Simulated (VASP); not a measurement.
## A VASP study of MnAs (r2SCAN): structure first, properties next

How well does r2SCAN reproduce what experiment finds for MnAs? The cell is relaxed first, and properties follow on it. The steps: magnetic order: ferromagnetic, magnetic order: antiferromagnetic within the cell, magnetic order: antiferromagnetic, q = (0, 0, 1/2), magnetic order: antiferromagnetic, q = (1/2, 1/2, 1/2), magnetic order: antiferromagnetic, q = (1/2, 1/2, 0), the orders side by side, full relaxation (r2SCAN), density, ELF and potential (r2SCAN), band structure (r2SCAN), density of states (r2SCAN), vibrations at Γ (r2SCAN), volume scan with r2SCAN and fit for r2SCAN. Left out of this account: 1 further run (relaxation: it shows nothing beyond the runs told). The start is a cell from a database of measured crystal structures.

Main program and level: VASP 6.6.1; r2SCAN, spin-polarised from a ferromagnetic start; plane waves and PAW (Mn_pv, As), in the first sound run; inputs show where later runs differ.

The experiments to compare with:

“Local Symmetry Deviation from the Average Structure of MnAs Revealed by Pair Distribution Function” (2024, pmc:11337163) reports for MnAs, hexagonal NiAs-type (alpha), by synchrotron powder XRD, Rietveld (phase-pure powder from solid-state synthesis, 298 K): lattice constant a (a of hexagonal cell) 3.72132 ± 3e-05 Å [room-temperature average structure; PDF shows local orthorhombic distortion]; lattice constant c (c of hexagonal cell) 5.70548 ± 2e-05 Å [room-temperature average structure; PDF shows local orthorhombic distortion].

For MnAs, hexagonal NiAs-type (stoichiometric single crystal from earlier work, 0 K), “Tunable Second-Order Structural Transition in As-Deficient MnAs” (2024, arxiv:2408.07781) quotes earlier work: moment of Mn (saturation moment per Mn at 0 K, earlier single crystal) 3.4 ± 0.03 μB [literature value quoted from ref. [15]; 0 K value is necessarily extrapolated].

The database entry behind the starting cell differs from later determinations by our own check (0.1 to 0.3 % short, probably kX units), so it need not match the best structure at ambient conditions.

### 1. The structure

Symmetry: P6_3/mmc, No. 194, hexagonal system. The conventional cell has a = 3.710 Å, b = 3.710 Å, c = 5.691 Å, α = 90.00°, β = 90.00°, γ = 120.00°. Mn has 6 As at 2.57 Å and 2 Mn at 2.85 Å nearest. Nearest to As lie 6 Mn at 2.57 Å. Farther neighbours are not listed.

As a file:

```
Mn As
1.0
     3.71000    0.00000    0.00000
    -1.85500    3.21295    0.00000
     0.00000    0.00000    5.69100
Mn As
2 2
Direct
  0.00000 0.00000 0.00000
  0.00000 0.00000 0.50000
  0.33333 0.66667 0.25000
  0.66667 0.33333 0.75000
```

### 2. Magnetic order: ferromagnetic

The properties of a magnet depend on its order, so a few collinear patterns are compared first on the cell as listed, beginning with all moments parallel. r2SCAN adds the kinetic-energy density, costs more than a GGA and is run with LASPH.

Input file INCAR:

```
SYSTEM = MnAs
PREC = Accurate
ENCUT = 400
EDIFF = 1E-06
NELM = 100
ISMEAR = 0
SIGMA = 0.05
LREAL = .FALSE.
ALGO = Normal
METAGGA = R2SCAN
LASPH = .TRUE.
NBANDS = 31
ISPIN = 2
MAGMOM = 4 4 0 0
LMAXMIX = 4
LORBIT = 11
LWAVE = .FALSE.
LCHARG = .FALSE.
KPAR = 8
ISIF = 2
```

Input file POSCAR:

```
MnAs
1.0
    3.7100000000      0.0000000000      0.0000000000
   -1.8550000000      3.2129542480      0.0000000000
    0.0000000000      0.0000000000      5.6910000000
Mn As
2 2
Direct
    0.0000000000      0.0000000000      0.0000000000
    0.0000000000      0.0000000000      0.5000000000
    0.3333333333      0.6666666667      0.2500000000
    0.6666666667      0.3333333333      0.7500000000
```

Input file KPOINTS:

```
Automatic mesh
0
Gamma
7 7 4
0 0 0
```

The projector-augmented-wave data sets are Mn_pv and As (PBE family, release 64).

The run is started by

```sh
$ mpirun -np 8 vasp_std
```

Log:

```text
[banner, memory and clock lines left out]
running    8 mpi-ranks, on    1 nodes
 distrk:  each k-point on    1 cores,    8 groups
 distr:  one band on    1 cores,    1 groups

 POSCAR found type information on POSCAR MnAs
 POSCAR found :  2 types and       4 ions
|                                                                             |
|           W    W    AA    RRRRR   N    N  II  N    N   GGGG   !!!           |
|           W    W   A  A   R    R  NN   N  II  NN   N  G    G  !!!           |
|           W    W  A    A  R    R  N N  N  II  N N  N  G       !!!           |
|           W WW W  AAAAAA  RRRRR   N  N N  II  N  N N  G  GGG   !            |
|           WW  WW  A    A  R   R   N   NN  II  N   NN  G    G                |
|           W    W  A    A  R    R  N    N  II  N    N   GGGG   !!!           |
|                                                                             |
|     For optimal performance we recommend to set                             |
|       NCORE = 2 up to number-of-cores-per-socket                            |
|     NCORE specifies how many cores store one orbital (NPAR=cpu/NCORE).      |
|     This setting can greatly improve the performance of VASP for DFT.       |
|     The default, NCORE=1 might be grossly inefficient on modern             |
|     multi-core architectures or massively parallel machines. Do your        |
|     Unfortunately you need to use the default for GW and RPA                |
|     calculations (for HF NCORE is supported but not extensively tested      |
|     yet).                                                                   |
|                                                                             |

|                                                                             |
|               ----> ADVICE to this user running VASP <----                  |
|                                                                             |
|     You enforced a specific xc type in the INCAR file but a different       |
|     [... a line on the potential file left out ...]
|     I HOPE YOU KNOW WHAT YOU ARE DOING!                                     |
|                                                                             |

 LDA part: xc-table for (None), standard interpolation
 POSCAR, INCAR and KPOINTS ok, starting setup
 FFT: planning ... GRIDC
 FFT: planning ... GRID_SOFT
 FFT: planning ... GRID
 WAVECAR not read
 entering main loop
       N       E                     dE             d eps       ncg     rms          rms(c)
DAV:   1     0.280452117924E+03    0.28045E+03   -0.17417E+04  3232   0.108E+03
DAV:   2    -0.510731041574E+02   -0.33153E+03   -0.31460E+03  3053   0.337E+02
DAV:   3    -0.688136052979E+02   -0.17741E+02   -0.17453E+02  3531   0.878E+01
DAV:   4    -0.690743293935E+02   -0.26072E+00   -0.26053E+00  3186   0.106E+01
DAV:   5    -0.690783000191E+02   -0.39706E-02   -0.39706E-02  3516   0.139E+00    0.180E+01
DAV:   6    -0.623974801720E+02    0.66808E+01   -0.25992E+01  3249   0.570E+01    0.203E+01
DAV:   7    -0.605706975615E+02    0.18268E+01   -0.65624E+00  3284   0.295E+01    0.687E+00
DAV:   8    -0.608228709533E+02   -0.25217E+00   -0.40632E-01  3333   0.443E+00    0.434E+00
DAV:   9    -0.607846508290E+02    0.38220E-01   -0.19343E-01  3211   0.353E+00    0.194E+00
DAV:  10    -0.608338309512E+02   -0.49180E-01   -0.46182E-02  3207   0.166E+00    0.101E+00
DAV:  11    -0.608471664729E+02   -0.13336E-01   -0.16999E-02  3294   0.106E+00    0.194E-01
DAV:  12    -0.608475778552E+02   -0.41138E-03   -0.16206E-03  3137   0.253E-01    0.103E-01
DAV:  13    -0.608475787165E+02   -0.86121E-06   -0.10653E-04  3450   0.691E-02    0.395E-02
DAV:  14    -0.608475739822E+02    0.47343E-05   -0.24127E-05  3144   0.362E-02    0.220E-02
DAV:  15    -0.608475995290E+02   -0.25547E-04   -0.33074E-06  3075   0.137E-02    0.886E-03
DAV:  16    -0.608475999451E+02   -0.41613E-06   -0.11150E-06  1862   0.814E-03
   1 F= -.60847600E+02 E0= -.60846002E+02  d E =-.319672E-02  mag=     7.2633
```

Wall time 30 s (8 MPI ranks of Intel Xeon Platinum 8259CL at 2.50GHz (Skylake/Cascade Lake), shared host); peak memory 1.7 GiB; 3.8 min of CPU time.

The logs omit lines about the potential files and the build; timing stands in the text.

Parts of OUTCAR (step 2):

```text
ion  position               nearest neighbor table
   1  0.000  0.000  0.000-   3 2.57   4 2.57   3 2.57   4 2.57   4 2.57   3 2.57   2 2.85   2 2.85

  LATTYP: Found a hexagonal cell.
 ALAT       =     3.7100000000
 C/A-ratio  =     1.5339622642

 Subroutine GETGRP returns: Found 24 space group operations
 (whereof 12 operations were pure point group operations)

The static configuration has the point symmetry D_3d.
 The point group associated with its full space group is D_6h.

 Found     24 irreducible k-points:

   k-points           NKPTS =     24   k-points in BZ     NKDIM =     24   number of bands    NBANDS=     31

   dimension x,y,z NGX =    24 NGY =   24 NGZ =   40
   dimension x,y,z NGXF=    48 NGYF=   48 NGZF=   80

   ENCUT  =  400.0 eV  29.40 Ry    5.42 a.u.   6.05  6.05  9.28*2*pi/ulx,y,z

   NELECT =      36.0000    total number of electrons

 k-points in reciprocal lattice and weights: Automatic mesh
   0.00000000  0.00000000  0.00000000       0.005
   0.14285714  0.00000000  0.00000000       0.031
   0.28571429  0.00000000  0.00000000       0.031
   0.42857143  0.00000000  0.00000000       0.031
   0.14285714  0.14285714  0.00000000       0.031
   0.28571429  0.14285714  0.00000000       0.061
   0.42857143  0.14285714  0.00000000       0.031
   0.28571429  0.28571429  0.00000000       0.031
   0.00000000  0.00000000  0.25000000       0.010
[...]
0.42857143  0.14285714  0.50000000       0.031
   0.28571429  0.28571429  0.50000000       0.031

 average (electrostatic) potential at core
       1 -73.5591       2 -73.5591       3 -52.2651       4 -52.2651

 E-fermi :   7.0006

 spin component 1
 k-point     1 :       0.0000    0.0000    0.0000
  band No.  band energies     occupation
    ...
     15       3.2518      1.00000
     16       3.2521      1.00000
     17       4.0666      1.00000
     18       4.0667      1.00000
     19       5.3994      1.00000
     20       7.3398      0.00000
     21       7.3398      0.00000
     22       8.3622      0.00000
     23       9.4378      0.00000
     24       9.4378      0.00000
    ...

 k-point     2 :       0.1429    0.0000    0.0000
  band No.  band energies     occupation
    ...
     17       3.9760      1.00000
     18       4.0591      1.00000
     19       5.3519      1.00000
     20       5.9093      1.00000
     21       6.8122      1.00000
     22       8.1509      0.00000
     23       8.5885      0.00000
     24       9.4798      0.00000
     25      12.0860      0.00000
     26      13.4671      0.00000
    ...

 k-point     3 :       0.2857    0.0000    0.0000
  band No.  band energies     occupation
    ...
     18       4.0425      1.00000
     19       4.4540      1.00000
     20       5.1474      1.00000
     21       5.7370      1.00000
     22       6.6315      1.00000
     23       8.4692      0.00000
     24       9.6277      0.00000
     25      11.7848      0.00000
     26      12.8056      0.00000
     27      13.0235      0.00000
    ...

 k-point     4 :       0.4286    0.0000    0.0000
  band No.  band energies     occupation
    ...
     18       3.9356      1.00000
     19       4.0305      1.00000
     20       4.5283      1.00000
     21       4.7691      1.00000
     22       5.7117      1.00000
     23       7.5967      0.00000
     24       9.7454      0.00000
     25      11.5846      0.00000
     26      12.0083      0.00000
     27      12.7230      0.00000
    ...

 k-point     5 :       0.1429    0.1429    0.0000
  band No.  band energies     occupation
    ...
     17       3.8833      1.00000
     18       4.0403      1.00000
     19       4.7030      1.00000
     20       5.2505      1.00000
     21       5.6046      1.00000
     22       8.1746      0.00000
     23       8.3050      0.00000
     24       8.6487      0.00000
     25      12.6744      0.00000
     26      13.4942      0.00000
    ...

 k-point     6 :       0.2857    0.1429    0.0000
  band No.  band energies     occupation
    ...
     18       3.9310      1.00000
     19       4.0243      1.00000
     20       4.6317      1.00000
     21       4.9832      1.00000
     22       6.7336      1.00000
     23       7.9012      0.00000
     24       8.2950      0.00000
     25      11.1452      0.00000
     26      12.9278      0.00000
     27      13.9699      0.00000
    ...

  Total        0.8534541      0.8534541      0.5326156      0.0000000     -0.0000000      0.0000000
  in kB       20.1568980     20.1568980     12.5793285      0.0000000     -0.0000000      0.0000000
  external PRESSURE =      17.6310415 kB  Pullay stress =       0.0000000 kB

  energy-cutoff  :      400.00
  volume of cell :       67.84
      direct lattice vectors                 reciprocal lattice vectors
     3.710000000  0.000000000  0.000000000     0.269541779  0.155620019  0.000000000
    -1.855000000  3.212954248  0.000000000     0.000000000  0.311240037  0.000000000
     0.000000000  0.000000000  5.691000000     0.000000000  0.000000000  0.175716043

 POSITION                                       TOTAL-FORCE (eV/Angst)
 -----------------------------------------------------------------------------------
      0.00000      0.00000      0.00000         0.000000      0.000000     -0.000000
      0.00000      0.00000      2.84550         0.000000      0.000000     -0.000000
     -0.00000      2.14197      1.42275        -0.000000     -0.000000      0.000000
      1.85500      1.07098      4.26825         0.000000      0.000000     -0.000000
 -----------------------------------------------------------------------------------
    total drift:                               -0.000000      0.000000      0.000000

  FREE ENERGIE OF THE ION-ELECTRON SYSTEM (eV)
  ---------------------------------------------------
  free  energy   TOTEN  =       -60.8475999451 eV

  energy  without entropy=      -60.8444032210  energy(sigma->0) =      -60.84600158

 total charge
# of ion       s       p       d       tot
------------------------------------------
    1        0.301   6.254   4.987  11.542
    2        0.301   6.254   4.987  11.542
    3        1.236   1.588   0.045   2.869
    4        1.236   1.588   0.045   2.869
--------------------------------------------------
tot          3.073  15.684  10.064  28.821

 magnetization (x)
# of ion       s       p       d       tot
------------------------------------------
    1        0.042   0.035   3.657   3.733
    2        0.042   0.035   3.657   3.733
    3        0.020  -0.192   0.010  -0.162
    4        0.020  -0.192   0.010  -0.162
--------------------------------------------------
tot          0.124  -0.315   7.333   7.142

[... 6 further parts left out ...]
```

The k-mesh is coarse for a metal. The PAW data sets were made with PBE, which is usual practice but a small mismatch for other functionals.

This step gave:

```
SCF cycles                                        : 16
electrons                                         : 36
bands                                             : 31
irreducible k-points                              : 24
symmetry operations                               : 24
free energy (TOTEN)                               : -60.8476 eV
energy at zero smearing                           : -60.8460 eV
Fermi energy                                      : 7.001 eV
pressure                                          : 1.763 GPa
moment of the cell, from the last line of the log : 7.263 μB
metallic                                          : yes
```

Spin moment in the PAW sphere by atom:

| atom | spin moment in the PAW sphere (μB) |
| --- | --- |
| Mn1 | 3.73 |
| Mn2 | 3.73 |
| As3 | -0.16 |
| As4 | -0.16 |

The run ends ferromagnetic with a largest moment of 3.73 μB, and the mesh shows no gap.

(Part 1 of 9 ends here.)

[Lines on the potential files, build, host, timing and source positions are cut from VASP's logs without a mark.]

[Logs are printed without paths, hosts, clocks, repeated set-up lines and the standing remarks that a program may print on its own settings, such as how far it seeks lower states.]

[Hosts, paths, dates, database ids (printed as entryN), source tags and the programs' standing remarks are cut or masked in the printed files.]

[A measured line is paired with the nearest computed mode of its activity, which favours agreement.]

[In band tables of VASP the shares of atoms and orbitals are scaled to a sum of 1 inside the atoms' spheres.]
